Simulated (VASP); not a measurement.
# In16HCO23 (a cell with a defect) in VASP: single point with PBE

Aim: the single point of In16HCO23 (a cell with a defect) with PBE.

Program: VASP 6.6.1. These are calculated values, not measurements. Logs are shortened: lines on timing, memory, paths and dates and some standing lists are left out, and cuts for length are marked.

**1. The cell of the first run**

The cell holds a defect, 41 atoms: a = 8.910 Å, b = 8.910 Å, c = 8.910 Å, α = 109.47°, β = 109.47°, γ = 109.47°.

**2. Single point, PBE, collinear spin**

The input, INCAR:

```
PREC     = Accurate       # precision mode
ENCUT    = 520            # plane-wave cutoff, eV
EDIFF    = 1E-6           # SCF threshold, eV
ISMEAR   = 0              # smearing method
SIGMA    = 0.01           # smearing width, eV
LREAL    = Auto         
LASPH    = True           # aspherical terms in the spheres
NELM     = 200            # most SCF steps
ALGO     = Normal         # electronic algorithm
ISIF     = 2              # what is computed and relaxed
LWAVE    = False          # write WAVECAR
LCHARG   = False          # write CHGCAR
ISPIN    = 2              # spin polarisation
MAGMOM   = 0 0 0 0 0 0 0.01 0 0.01 0 0 0.01 0 0 0 0 0.13 0.01 0.01 0 0.11 0 0.02 0.01 0.01 0.01 0 0 0 0.01 0.03 0.01 0.01 0.01 0 0 0.01 0.08 0.03 0 0 # initial moments
LORBIT   = 11             # projections on sites
NUPDOWN  = 1.0            # fixed moment
GGA      = PE             # functional
NBANDS   = 206            # bands
GGA_COMPAT= False
```

The input, KPOINTS:

```
Automatic mesh
0
Gamma
  1 1 1
  0.25 0.25 0.25
```

The input, POSCAR:

```
In16HCO23
1.0
   -5.1442825100      5.1442825100      5.1442825100
    5.1442825100     -5.1442825100      5.1442825100
    5.1442825100      5.1442825100     -5.1442825100
In C O H
16 1 23 1
Direct
    0.2802506471      0.5291685915      0.7466401859
    0.7153040677      0.4659792937      0.2497680356
    0.0026348170      0.4996157970      0.0011670504
   -0.0028474265      0.0009769755      0.5001854129
    0.7528146025      0.2814346580      0.5349620064
    0.2376202981      0.7240488197      0.4740613636
    0.7807417464      0.0303488543      0.7523107915
    0.2172176138      0.9676762492      0.2498185297
    0.5324010633      0.7492288771      0.2627661179
    0.7531091000      0.7848748987      0.0306990390
    0.4989164015      0.0010194231     -0.0013257460
    0.5104718440      0.4954037170      0.5115297566
    0.2488597598      0.2172218075      0.9673401578
    0.4671438701      0.2463925767      0.7184604797
    0.9681284023      0.2514351477      0.2200838993
    0.0317990043      0.7506815119      0.7861479999
    0.5201622652      0.7677142282      0.5599083004
    0.7766748920      0.5408978958      0.5360889123
    0.5079519148      0.2341632690      0.9639001829
    0.7722498749      0.7273779136      0.2598627602
    0.2282678782      0.4510772793      0.4675062528
    0.2728287306      0.0118917647      0.0466756384
    0.4579823687      0.4656686574      0.2263808737
    0.9569781050      0.7274286642      0.9919110647
    0.7347947711      0.2274819174      0.2727162044
    0.9652957273      0.5104632310      0.2390674799
    0.2296979765      0.9674526019      0.5056933080
    0.0427800715      0.2712719985      0.0093369237
    0.0355171750      0.4879736640      0.7646556031
    0.7323778579      0.9981279366      0.9654298537
    0.2735821062      0.7384688033      0.2214295414
    0.9916727542      0.9568960591      0.7286723581
    0.7305832290      0.2639814270      0.7737069297
    0.2553986362      0.7711596433      0.7328450810
    0.2262449194      0.2701668979      0.7366724614
    0.4916755048      0.7633694009      0.0247123730
    0.0083248283      0.0437680973      0.2723347697
    0.7547605190      0.0267821938      0.4849959183
    0.5457084670      0.5296207570      0.7789584173
    0.4670183796      0.2258843788      0.4588061384
    0.4367892362      0.6629771215      0.4124085733
```

Potentials or basis: VASP PAW PBE potentials, release 64 (In_d, C, O, H).

Started as:

```bash
> cat potpaw_PBE.64/In_d/POTCAR potpaw_PBE.64/C/POTCAR potpaw_PBE.64/O/POTCAR potpaw_PBE.64/H/POTCAR > POTCAR
> mpirun -np 1 vasp_std > vasp.out
```

OUTCAR:

```text
PREC = Accurate
   ENCUT = 520
   EDIFF = 1E-6
   ISMEAR = 0
   LREAL = Auto
   LASPH = True
   NELM = 200
   ISIF = 2
   ISPIN = 2
   LORBIT = 11
   NUPDOWN = 1.0
   GGA = PE

 ion  position               nearest neighbor table
   1  0.280  0.529  0.747-  29 2.16  35 2.16  21 2.18  36 2.21  34 2.28  39 2.28  12 3.40   6 3.42
                            14 3.44  11 3.44  16 3.45  10 3.46   9 3.77   4 3.85  15 3.85   5 3.86
   2  0.715  0.466  0.250-  26 2.17  20 2.18  18 2.22  23 2.23  19 2.23  25 2.26  11 3.39  12 3.40
                            13 3.42   9 3.42  15 3.42   5 3.44   6 3.81  14 3.88   4 3.90   3 3.91
   3  0.003  0.500  0.001-  29 2.20  28 2.20  31 2.20  33 2.21  24 2.22  26 2.23  16 3.40   5 3.40
                            15 3.41   8 3.41   7 3.42   6 3.44  13 3.85   9 3.86   1 3.88  10 3.90
   4  0.997  0.001  0.500-  27 2.18  35 2.20  32 2.21  38 2.21  37 2.21  20 2.22   9 3.39  13 3.41
                             7 3.42  10 3.42  14 3.43   8 3.43   6 3.77   5 3.83   1 3.85  15 3.87
   5  0.753  0.281  0.535-  25 2.16  38 2.17  29 2.21  40 2.23  18 2.25  33 2.25  12 3.32   3 3.40
                             7 3.43  16 3.43  14 3.44   2 3.44   4 3.83   1 3.86  15 3.88   9 3.90
   6  0.238  0.724  0.474-  27 2.12  34 2.14  26 2.18  41 2.20  17 2.22  21 2.39  31 2.42   8 3.41
                             1 3.42   3 3.44  15 3.45  12 3.66   9 3.70   4 3.77  16 3.79  14 3.81
   7  0.781  0.030  0.752-  30 2.17  17 2.20  33 2.23  32 2.24  28 2.26  38 2.30   4 3.42   3 3.42
                            15 3.43   5 3.43  13 3.43   9 3.58  10 3.83  11 3.85  14 3.87  16 3.88
   8  0.217  0.968  0.250-  22 2.15  40 2.16  31 2.22  37 2.23  27 2.25  24 2.26  16 3.40  10 3.40
                             6 3.41   3 3.41  14 3.43   4 3.43  12 3.85  11 3.88  13 3.89  15 3.90
   9  0.532  0.749  0.263-  41 2.02  36 2.08  31 2.17  38 2.19  20 2.22  23 2.26  17 2.64  10 3.31
                             4 3.39   2 3.42   7 3.58  12 3.66   6 3.70  11 3.76   1 3.77   3 3.86
  10  0.753  0.785  0.031-  24 2.15  39 2.16  30 2.21  20 2.23  37 2.25  36 2.25   9 3.31   8 3.40
                            15 3.41   4 3.42  11 3.43   1 3.46  12 3.79   7 3.83  16 3.83   3 3.90
  11  0.499  0.001  0.999-  19 2.18  36 2.19  30 2.20  34 2.21  25 2.22  22 2.22   2 3.39  13 3.40
                            16 3.41  15 3.42  10 3.43   1 3.44   9 3.76   6 3.82  14 3.83   7 3.85
  12  0.510  0.495  0.512-  41 2.14  40 2.16  18 2.19  39 2.20  21 2.28  17 2.28  23 2.33   5 3.32
                            14 3.33   1 3.40   2 3.40   6 3.66   9 3.66  10 3.79  16 3.80   8 3.85
  13  0.249  0.217  0.967-  28 2.16  23 2.16  22 2.22  35 2.22  32 2.25  19 2.27  11 3.40   4 3.41
                             2 3.42  14 3.42  16 3.42   7 3.43   3 3.85   9 3.88   8 3.89   1 3.89
  14  0.467  0.246  0.718-  19 2.14  33 2.17  39 2.19  27 2.22  40 2.26  35 2.28  12 3.33  13 3.42
                             4 3.43   8 3.43   5 3.44   1 3.44   6 3.81  11 3.83   7 3.87   2 3.88
  15  0.968  0.251  0.220-  21 2.15  37 2.16  30 2.21  28 2.23  25 2.24  26 2.27   3 3.41  10 3.41
                            11 3.42   2 3.42   7 3.43   6 3.45   1 3.85   4 3.87   5 3.88   8 3.90
  16  0.032  0.751  0.786-  18 2.15  34 2.16  32 2.17  24 2.20  22 2.27  29 2.30   8 3.40   3 3.40
                            11 3.41  13 3.42   5 3.43   1 3.45   6 3.79  12 3.80  10 3.83   7 3.88
  17  0.520  0.768  0.560-  41 1.10   7 2.20   6 2.22  12 2.28   9 2.64
  18  0.777  0.541  0.536-  16 2.15  12 2.19   2 2.22   5 2.25
  19  0.508  0.234  0.964-  14 2.14  11 2.18   2 2.23  13 2.27
  20  0.772  0.727  0.260-   2 2.18   9 2.22   4 2.22  10 2.23
  21  0.228  0.451  0.468-  15 2.15   1 2.18  12 2.28   6 2.39
  22  0.273  0.012  0.047-   8 2.15  13 2.22  11 2.22  16 2.27
  23  0.458  0.466  0.226-  13 2.16   2 2.23   9 2.26  12 2.33
[... 16 lines left out ...]
  40  0.467  0.226  0.459-  12 2.16   8 2.16   5 2.23  14 2.26
  41  0.437  0.663  0.412-  17 1.10   9 2.02  12 2.14   6 2.20

  LATTYP: Found a body centered cubic cell.
 ALAT       =    10.2885650200

  Lattice vectors:

 A1 = (  -5.1442825100,   5.1442825100,   5.1442825100)
 A2 = (   5.1442825100,  -5.1442825100,   5.1442825100)
 A3 = (   5.1442825100,   5.1442825100,  -5.1442825100)

Analysis of symmetry for initial positions (statically):
=====================================================================
 Subroutine PRICEL returns:
 Original cell was already a primitive cell.

 Routine SETGRP: Setting up the symmetry group for a
 body centered cubic supercell.

 Subroutine GETGRP returns: Found  1 space group operations
 (whereof  1 operations were pure point group operations)
 out of a pool of 48 trial point group operations.

The static configuration has the point symmetry C_1 .

Analysis of symmetry for dynamics (positions and initial velocities):
=====================================================================
 Subroutine PRICEL returns:
[... 180 lines left out ...]
   NSW    =      0    number of steps for IOM
   IBRION =     -1    ionic relax: 0-MD 1-quasi-New 2-CG
   NFREE  =      0    steps in history (QN), initial steepest desc. (CG)
   ISIF   =      2    stress and relaxation
   ISYM   =      2    0-nonsym 1-usesym 2-fastsym
   POTIM  = 0.5000    time-step for ionic-motion
   TEBEG  =    0.0;   TEEND  =   0.0 temperature during run
   PSTRESS=    0.0 pullay stress
   NELECT =     351.0000    total number of electrons
   NUPDOWN=       1.0000    fix difference up-down
   EMIN   =  10.00;   EMAX   =-10.00  energy-range for DOS
   EFERMI =   0.00;   METHOD = LEGACY
   ISMEAR =     0;   SIGMA  =   0.01  broadening in eV -4-tet -1-fermi 0-gaus
   EFERMI_NEDOS =   21; number of points for ismear=-14 and -15
   IALGO  =     38    algorithm
   IMIX   =      4    mixing-type and parameters
     AMIX     =   0.40;   BMIX     =  1.00
     AMIX_MAG =   1.60;   BMIX_MAG =  1.00
  volume/ion in A,a.u.               =      13.28        89.63
  Fermi-wavevector in a.u.,A,eV,Ry     =   1.414162  2.672378 27.209655  1.999853
  Thomas-Fermi vector in A             =   2.535732
   LORBIT       =     11    0 simple, 1 ext, 2 COOP (PROOUT), +10 PAW based schemes
   GGA     = PE    functional components
   LHFCALC =     F    Hartree Fock is set to
   AEXX    =    0.0000 exact exchange contribution
   IVDW    =     0    specifies the selected vdW correction
   LEPSILON=     F    determine dielectric tensor
   LRPA    =     F    only Hartree local field effects (RPA)
 spin polarized calculation
 Gauss-broadening in eV      SIGMA  =   0.01
  energy-cutoff  :      520.00
  volume of cell :      544.55
 maximum number of plane-waves:     14672
 NGX is ok and might be reduce to    70
   NGX = 33   NGY = 33   NGZ = 33

 number of electron     351.0000000 magnetization       1.0000287

 Free energy of the ion-electron system (eV)
  ---------------------------------------------------
  ext. energy  EPLUGINS =         0.00000000
  ---------------------------------------------------
  free energy    TOTEN  =      -223.84554940 eV

  energy without entropy =     -223.84554940  energy(sigma->0) =     -223.84554940

 E-fermi :   5.8671     XC(G=0): -10.8040

 val. band max:        5.8110054467   @ k =   0.2500   0.2500   0.2500
 cond. band min:       6.5497189640   @ k =   0.2500   0.2500   0.2500
 fundamental gap:      0.7387135173
 Fermi energy:         5.7702037026

 spin component 1

 k-point     1 :       0.2500    0.2500    0.2500
  band No.  band energies     occupation
      1     -12.3181      1.00000
      2     -12.2510      1.00000
      3     -12.2137      1.00000
      4     -12.1350      1.00000
      5     -11.9370      1.00000
      6     -11.8873      1.00000
[... 179 lines left out ...]
    186      10.8203      0.00000
    187      10.8639      0.00000
 Fermi energy:         5.8671328867

 spin component 2

 k-point     1 :       0.2500    0.2500    0.2500
  band No.  band energies     occupation
      1     -12.3082      1.00000
      2     -12.2386      1.00000
      3     -12.1932      1.00000
      4     -12.1107      1.00000
      5     -11.9146      1.00000
      6     -11.8688      1.00000
[... 179 lines left out ...]
    186      10.8530      0.00000
    187      10.8808      0.00000
 [bands above 187 left out]

------------------------ aborting loop because EDIFF is reached ----------------------------------------

  FORCE on cell =-STRESS in cart. coord.  units (eV):
  Direction    XX          YY          ZZ          XY          YZ          ZX
  --------------------------------------------------------------------------------------
  -------------------------------------------------------------------------------------
  Total        9.2596804      9.1529950      8.1316934     -0.4908869     -2.8428673     -2.9330521
  in kB       27.2440806     26.9301878     23.9252870     -1.4443005     -8.3643605     -8.6297046
  external PRESSURE =      26.0331851 kB  Pullay stress =       0.0000000 kB

 VOLUME and BASIS-vectors are now :
 -----------------------------------------------------------------------------
  energy-cutoff  :      520.00
  volume of cell :      544.55
      direct lattice vectors                 reciprocal lattice vectors
    -5.144282510  5.144282510  5.144282510     0.000000000  0.097195284  0.097195284
     5.144282510 -5.144282510  5.144282510     0.097195284  0.000000000  0.097195284
     5.144282510  5.144282510 -5.144282510     0.097195284  0.097195284  0.000000000

 POSITION                                       TOTAL-FORCE (eV/Angst)
 -----------------------------------------------------------------------------------
      5.12143      2.56042      0.32295         0.005252     -0.005321      0.017759
      0.00228      2.56747      4.79198        -0.009877     -0.001521      0.003235
      2.56261     -2.55061      2.57772         0.003292      0.004944      0.002949
     -2.55151      7.69770      2.56157         0.004309     -0.011760      0.002125
      0.32708      5.17691      2.56847        -0.001682      0.006761     -0.009770
      4.94103     -0.06362      2.50839        -0.023036      0.040080      0.034352
[... 33 lines left out ...]
      1.11977      3.60069      1.20426        -0.012290      0.003797      0.004956
      3.28512      0.95797      3.53596        -0.015222     -0.027406     -0.019260
 -----------------------------------------------------------------------------------
    total drift:                                0.028628     -0.059389     -0.016680

  FREE ENERGIE OF THE ION-ELECTRON SYSTEM (eV)
  ---------------------------------------------------
  free  energy   TOTEN  =      -223.8455494003 eV

  energy  without entropy=     -223.8455494003  energy(sigma->0) =     -223.84554940

 total charge

# of ion       s       p       d       tot
------------------------------------------
    1        0.637   0.620  10.042  11.299
    2        0.637   0.610  10.038  11.285
    3        0.635   0.609  10.045  11.289
    4        0.638   0.612  10.047  11.296
    5        0.640   0.617  10.041  11.298
    6        0.688   0.666  10.034  11.388
[... 33 lines left out ...]
   40        1.567   3.432   0.000   4.999
   41        0.637   0.067   0.000   0.703
--------------------------------------------------
tot         47.924  90.309 160.643 298.876

 magnetization (x)

# of ion       s       p       d       tot
------------------------------------------
    1       -0.001  -0.001  -0.000  -0.001
    2       -0.000  -0.000   0.000  -0.000
    3       -0.000   0.000   0.001   0.001
    4       -0.000   0.000   0.000   0.000
    5       -0.000   0.000   0.001   0.001
    6       -0.003   0.001   0.004   0.003
[... 33 lines left out ...]
   40       -0.000   0.001   0.000   0.001
   41       -0.004   0.005   0.000   0.001
--------------------------------------------------
tot          0.031   0.602   0.036   0.669
```

Wall time 27 min (1 thread of Intel Xeon 8259CL, shared host); peak memory 1.1 GiB.

What came out:

- Free energy: -223.8455 eV
- Pressure: 2.6 GPa
- Largest force: 0.058 eV/Å
- Net moment: 1.00 μB per cell
- Site moments: In -0.00, +0.00, +0.02, +0.01, +0.03 (each value once); C +0.31; O +0.01, +0.00, +0.09, +0.02, -0.00, +0.07 (each value once); H +0.00 μB
- Valence electrons inside the program's atomic spheres: In 11.30, 11.29, 11.39, 11.32, 11.34, 11.31 (each value once); C 2.38; O 5.00, 4.99, 4.97, 4.98, 5.01, 5.02 (each value once); H 0.70

Forces in eV/Å, atoms in the order of the input:
```
In   0.005 -0.005  0.018
In  -0.010 -0.002  0.003
In   0.003  0.005  0.003
In   0.004 -0.012  0.002
In  -0.002  0.007 -0.010
In  -0.023  0.040  0.034
In  -0.027 -0.007 -0.022
In   0.007 -0.013 -0.019
In   0.015  0.003 -0.008
In   0.008 -0.004 -0.003
In  -0.004 -0.005 -0.005
In   0.007 -0.038  0.010
In  -0.015 -0.013 -0.015
In  -0.014  0.004 -0.015
In   0.009 -0.004 -0.005
In   0.004 -0.002 -0.004
C    0.042  0.021  0.015
O    0.007 -0.007  0.004
O    0.014  0.000  0.005
O   -0.012  0.008  0.001
O   -0.018  0.011 -0.003
O    0.009  0.002  0.006
O    0.022  0.013 -0.016
O   -0.004 -0.002 -0.006
O    0.001  0.005 -0.001
O    0.006  0.003  0.010
O    0.003  0.000  0.002
O    0.002  0.008  0.005
O   -0.004  0.002  0.000
O   -0.001 -0.003 -0.006
O   -0.011  0.003  0.003
O   -0.002  0.002 -0.002
O    0.003  0.006 -0.006
O   -0.006  0.002 -0.002
O    0.011  0.004  0.001
O   -0.013 -0.014  0.005
O   -0.001  0.004  0.004
O    0.005  0.002  0.020
O    0.003 -0.001  0.012
O   -0.012  0.004  0.005
H   -0.015 -0.027 -0.019
```

Stress tensor (GPa, compression positive):
```
 2.72 -0.14 -0.86
-0.14  2.69 -0.84
-0.86 -0.84  2.39
```

Caveat: the k points lie up to 0.86 Å⁻¹ apart, too coarse for converged energies, forces and pressures; spin-orbit coupling is left out, which moves the levels of the heavy elements; the total moment is fixed, so each spin has its own Fermi level and the state may be an excited one.
